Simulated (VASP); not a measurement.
# HfV2 (Fd-3m) in VASP: single point with LDA

Aim: the single point of HfV2 with LDA.

All numbers are computed with VASP 6.6.1; they aren't measurements. Logs are shortened: lines on timing, memory, paths and dates and some standing lists are left out, and cuts for length are marked.

## (1) The cell of the first run

Symmetry: Fd-3m, No. 227, cubic system. The conventional cell has a = 7.135 Å, b = 7.135 Å, c = 7.135 Å, α = 90.00°, β = 90.00°, γ = 90.00°. Hf (site symmetry -43m) has 12 V at 2.96 Å and 4 Hf at 3.09 Å within 3.9 Å. V (site symmetry -3m) has 6 V at 2.52 Å and 6 Hf at 2.96 Å within 3.3 Å.

## (2) Single point, LDA, collinear spin, ferromagnetic start

INCAR reads:

```
PREC = Accurate ; ENCUT = 520
EDIFF = 1E-6 ; ISMEAR = -1
SIGMA = 0.05 ; LREAL = F
LASPH = T ; NELM = 150
ALGO = Normal ; ISIF = 2
LWAVE = F ; LCHARG = T
ISPIN = 2 ; MAGMOM = 0 0 2 2 2 2
LORBIT = 11 ; LMAXMIX = 4
LELF = T ; LVHAR = T
NBANDS = 49
```

KPOINTS reads:

```
Automatic mesh
0
Gamma
  8 8 8
```

POSCAR reads:

```
HfV2
1.0
    0.0000000000      3.5677310032      3.5677310032
    3.5677310032      0.0000000000      3.5677310032
    3.5677310032      3.5677310032      0.0000000000
Hf V
2 4
Direct
    0.0000000000      0.0000000000      0.0000000000
    0.2500000000      0.2500000000      0.2500000000
    0.6250000000      0.6250000000      0.6250000000
    0.1250000000      0.6250000000      0.6250000000
    0.6250000000      0.6250000000      0.1250000000
    0.6250000000      0.1250000000      0.6250000000
```

Potentials or basis: VASP PAW LDA potentials, release 64 (Hf_pv, V_sv).

Launch:

```console
$ cat potpaw_LDA.64/Hf_pv/POTCAR potpaw_LDA.64/V_sv/POTCAR > POTCAR
$ mpirun -np 1 vasp_std > vasp.out
```

OUTCAR:

```text
PREC = Accurate
   ENCUT = 520
   EDIFF = 1E-6
   ISMEAR = -1
   LREAL = F
   LASPH = T
   NELM = 150
   ISIF = 2
   ISPIN = 2
   LORBIT = 11

 ion  position               nearest neighbor table
   1  0.000  0.000  0.000-   3 2.96   5 2.96   6 2.96   3 2.96   4 2.96   5 2.96   3 2.96   4 2.96
                             6 2.96   4 2.96   5 2.96   6 2.96   2 3.09   2 3.09   2 3.09   2 3.09
   2  0.250  0.250  0.250-   4 2.96   5 2.96   6 2.96   3 2.96   4 2.96   6 2.96   3 2.96   4 2.96
                             5 2.96   3 2.96   5 2.96   6 2.96   1 3.09   1 3.09   1 3.09   1 3.09
   3  0.625  0.625  0.625-   4 2.52   5 2.52   6 2.52   5 2.52   6 2.52   4 2.52   1 2.96   2 2.96
                             1 2.96   2 2.96   1 2.96   2 2.96
   4  0.125  0.625  0.625-   3 2.52   5 2.52   6 2.52   3 2.52   5 2.52   6 2.52   2 2.96   1 2.96
                             1 2.96   2 2.96   2 2.96   1 2.96
   5  0.625  0.625  0.125-   3 2.52   3 2.52   4 2.52   6 2.52   6 2.52   4 2.52   1 2.96   2 2.96
                             1 2.96   2 2.96   1 2.96   2 2.96
   6  0.625  0.125  0.625-   3 2.52   5 2.52   3 2.52   4 2.52   5 2.52   4 2.52   2 2.96   1 2.96
                             2 2.96   2 2.96   1 2.96   1 2.96

  LATTYP: Found a face centered cubic cell.
 ALAT       =     7.1354620064

  Lattice vectors:

 A1 = (   0.0000000000,   3.5677310032,   3.5677310032)
 A2 = (   3.5677310032,   0.0000000000,   3.5677310032)
 A3 = (   3.5677310032,   3.5677310032,   0.0000000000)

Analysis of symmetry for initial positions (statically):
=====================================================================
 Subroutine PRICEL returns:
 Original cell was already a primitive cell.

 Routine SETGRP: Setting up the symmetry group for a
 face centered cubic supercell.

 Subroutine GETGRP returns: Found 48 space group operations
 (whereof 24 operations were pure point group operations)
 out of a pool of 48 trial point group operations.

The static configuration has the point symmetry T_d .
 The point group associated with its full space group is O_h .

Analysis of symmetry for dynamics (positions and initial velocities):
=====================================================================
 Subroutine PRICEL returns:
 Original cell was already a primitive cell.

 Routine SETGRP: Setting up the symmetry group for a
 face centered cubic supercell.

 Subroutine GETGRP returns: Found 48 space group operations
 (whereof 24 operations were pure point group operations)
 out of a pool of 48 trial point group operations.

The dynamic configuration has the point symmetry T_d .
 The point group associated with its full space group is O_h .

Analysis of structural, dynamic, and magnetic symmetry:
=====================================================================
 Subroutine PRICEL returns:
 Original cell was already a primitive cell.

 Routine SETGRP: Setting up the symmetry group for a
 face centered cubic supercell.

 Subroutine GETGRP returns: Found 48 space group operations
 (whereof 24 operations were pure point group operations)
 out of a pool of 48 trial point group operations.

The overall configuration has the point symmetry T_d .
 The point group associated with its full space group is O_h .

 Subroutine INISYM returns: Found 48 space group operations
 (whereof 24 operations are pure point group operations),
 and found     1 'primitive' translations

----------------------------------------------------------------------------------------

                                     Primitive cell

  volume of cell :      90.8252

  direct lattice vectors                    reciprocal lattice vectors
     0.000000000  3.567731003  3.567731003    -0.140145095  0.140145095  0.140145095
     3.567731003  0.000000000  3.567731003     0.140145095 -0.140145095  0.140145095
     3.567731003  3.567731003  0.000000000     0.140145095  0.140145095 -0.140145095

  length of vectors
     5.045533572  5.045533572  5.045533572     0.242738425  0.242738425  0.242738425

  position of ions in fractional coordinates (direct lattice)
     0.000000000  0.000000000  0.000000000
     0.250000000  0.250000000  0.250000000
     0.625000000  0.625000000  0.625000000
     0.125000000  0.625000000  0.625000000
     0.625000000  0.625000000  0.125000000
     0.625000000  0.125000000  0.625000000

[... 63 lines left out ...]
   number of dos      NEDOS =    301   number of ions     NIONS =      6
   total plane-waves  NPLWV =  64000
   dimension x,y,z NGX =    40 NGY =   40 NGZ =   40
   dimension x,y,z NGXF=    80 NGYF=   80 NGZF=   80
   ions per type =               2   4
   NGX,Y,Z   is equivalent  to a cutoff of  13.18, 13.18, 13.18 a.u.
   NGXF,Y,Z  is equivalent  to a cutoff of  26.36, 26.36, 26.36 a.u.
 SYSTEM =  unknown system
   PREC   = accura    normal or accurate (medium, high low for compatibility)
   ISTART =      0    job   : 0-new  1-cont  2-samecut
   ICHARG =      2    charge: 1-file 2-atom 10-const
   ISPIN  =      2    spin polarized calculation?
   LNONCOLLINEAR =      F non collinear calculations
   LSORBIT =      F    spin-orbit coupling
   LASPH  =      T    aspherical Exc in radial PAW
   ENCUT  =  520.0 eV  38.22 Ry    6.18 a.u.   9.38  9.38  9.38*2*pi/ulx,y,z
   NELM   =    150;   NELMIN=  2; NELMDL= -5     # of ELM steps
   EDIFF  = 0.1E-05   stopping-criterion for ELM
   LREAL  =      F    real-space projection
   EDIFFG = 0.1E-04   stopping-criterion for IOM
   NSW    =      0    number of steps for IOM
   IBRION =     -1    ionic relax: 0-MD 1-quasi-New 2-CG
   NFREE  =      0    steps in history (QN), initial steepest desc. (CG)
   ISIF   =      2    stress and relaxation
   ISYM   =      2    0-nonsym 1-usesym 2-fastsym
   POTIM  = 0.5000    time-step for ionic-motion
   TEBEG  =    0.0;   TEEND  =   0.0 temperature during run
   PSTRESS=    0.0 pullay stress
   NELECT =      72.0000    total number of electrons
   NUPDOWN=      -1.0000    fix difference up-down
   EMIN   =  10.00;   EMAX   =-10.00  energy-range for DOS
   EFERMI =   0.00;   METHOD = LEGACY
   ISMEAR =    -1;   SIGMA  =   0.05  broadening in eV -4-tet -1-fermi 0-gaus
   EFERMI_NEDOS =   21; number of points for ismear=-14 and -15
   IALGO  =     38    algorithm
   IMIX   =      4    mixing-type and parameters
     AMIX     =   0.40;   BMIX     =  1.00
     AMIX_MAG =   1.60;   BMIX_MAG =  1.00
  volume/ion in A,a.u.               =      15.14       102.15
  Fermi-wavevector in a.u.,A,eV,Ry     =   1.515131  2.863183 31.233839  2.295622
  Thomas-Fermi vector in A             =   2.624696
   LORBIT       =     11    0 simple, 1 ext, 2 COOP (PROOUT), +10 PAW based schemes
   GGA     = CA    functional components
   LHFCALC =     F    Hartree Fock is set to
   AEXX    =    0.0000 exact exchange contribution
   IVDW    =     0    specifies the selected vdW correction
   LEPSILON=     F    determine dielectric tensor
   LRPA    =     F    only Hartree local field effects (RPA)
 spin polarized calculation
  energy-cutoff  :      520.00
  volume of cell :       90.83
 maximum number of plane-waves:      2468
 NGX is ok and might be reduce to    40
   NGX = 19   NGY = 19   NGZ = 19

 number of electron      72.0000023 magnetization       0.0001604

 number of electron      72.0000023 magnetization      -0.0016052

 Free energy of the ion-electron system (eV)
  ---------------------------------------------------
  ext. energy  EPLUGINS =         0.00000000
  ---------------------------------------------------
  free energy    TOTEN  =       -61.07433684 eV

  energy without entropy =      -60.98150103  energy(sigma->0) =      -61.02791893

 E-fermi :   7.8241     XC(G=0): -12.8618

 val. band max:        7.8214702540   @ k =   0.5000   0.3750   0.0000
 cond. band min:       7.8330954154   @ k =   0.5000   0.2500   0.0000
 fundamental gap:      0.0116251614
 Fermi energy:         7.8240766102

 spin component 1

 k-point     1 :       0.0000    0.0000    0.0000
  band No.  band energies     occupation
      1     -54.8330      1.00000
      2     -54.5871      1.00000
      3     -54.5871      1.00000
      4     -54.5871      1.00000
      5     -29.8360      1.00000
      6     -29.3101      1.00000
[... 1213 lines left out ...]
     47      10.8927      0.00000
     48      11.0909      0.00000

 [... further k-points ...]

 spin component 2

 k-point     1 :       0.0000    0.0000    0.0000
  band No.  band energies     occupation
      1     -54.8333      1.00000
      2     -54.5873      1.00000
      3     -54.5873      1.00000
      4     -54.5873      1.00000
      5     -29.8362      1.00000
      6     -29.3103      1.00000
[... 1213 lines left out ...]
     47      10.8925      0.00000
     48      11.0907      0.00000

 [... further k-points ...]

 [bands above 48 left out]

------------------------ aborting loop because EDIFF is reached ----------------------------------------

  FORCE on cell =-STRESS in cart. coord.  units (eV):
  Direction    XX          YY          ZZ          XY          YZ          ZX
  --------------------------------------------------------------------------------------
  -------------------------------------------------------------------------------------
  Total        0.1640426      0.1640426      0.1640426      0.0000000     -0.0000000      0.0000000
  in kB        2.8937495      2.8937495      2.8937495      0.0000000     -0.0000000      0.0000000
  external PRESSURE =       2.8937495 kB  Pullay stress =       0.0000000 kB

 VOLUME and BASIS-vectors are now :
 -----------------------------------------------------------------------------
  energy-cutoff  :      520.00
  volume of cell :       90.83
      direct lattice vectors                 reciprocal lattice vectors
     0.000000000  3.567731003  3.567731003    -0.140145095  0.140145095  0.140145095
     3.567731003  0.000000000  3.567731003     0.140145095 -0.140145095  0.140145095
     3.567731003  3.567731003  0.000000000     0.140145095  0.140145095 -0.140145095

 POSITION                                       TOTAL-FORCE (eV/Angst)
 -----------------------------------------------------------------------------------
      0.00000      0.00000      0.00000        -0.000000     -0.000000     -0.000000
      1.78387      1.78387      1.78387         0.000000      0.000000      0.000000
      4.45966      4.45966      4.45966        -0.000000     -0.000000     -0.000000
      4.45966      2.67580      2.67580        -0.000000     -0.000000     -0.000000
      2.67580      2.67580      4.45966         0.000000     -0.000000     -0.000000
      2.67580      4.45966      2.67580         0.000000     -0.000000     -0.000000
 -----------------------------------------------------------------------------------
    total drift:                                0.000000      0.000000      0.000000

  FREE ENERGIE OF THE ION-ELECTRON SYSTEM (eV)
  ---------------------------------------------------
  free  energy   TOTEN  =       -61.0743368371 eV

  energy  without entropy=      -60.9815010295  energy(sigma->0) =      -61.02791893

 total charge

# of ion       s       p       d       tot
------------------------------------------
    1        0.401   6.461   1.717   8.579
    2        0.401   6.461   1.717   8.579
    3        2.378   6.206   3.223  11.807
    4        2.378   6.206   3.223  11.807
    5        2.378   6.206   3.223  11.807
    6        2.378   6.206   3.223  11.807
--------------------------------------------------
tot         10.314  37.747  16.325  64.387

 magnetization (x)

# of ion       s       p       d       tot
------------------------------------------
    1       -0.000  -0.000  -0.000  -0.000
    2       -0.000  -0.000  -0.000  -0.000
    3       -0.000  -0.000  -0.000  -0.000
    4       -0.000  -0.000  -0.000  -0.000
    5       -0.000  -0.000  -0.000  -0.000
    6       -0.000  -0.000  -0.000  -0.000
--------------------------------------------------
tot         -0.000  -0.000  -0.001  -0.001
```

Wall time 3.7 min (1 thread of Intel Xeon 6975P-C (Granite Rapids), shared host); peak memory 0.33 GiB.

What came out:

```yaml
Free_energy: -61.0743 eV
Pressure: 0.3 GPa
Band_gap_on_the_k_mesh: zero (filled and empty bands overlap)
Net_moment: 0.00 μB per cell
Valence_electrons_inside_the_program's_atomic_spheres: Hf 8.58; V 11.81
```

Caveat: the moments typed at the start vanished in this run; spin-orbit coupling is left out, which moves the levels of the heavy elements.
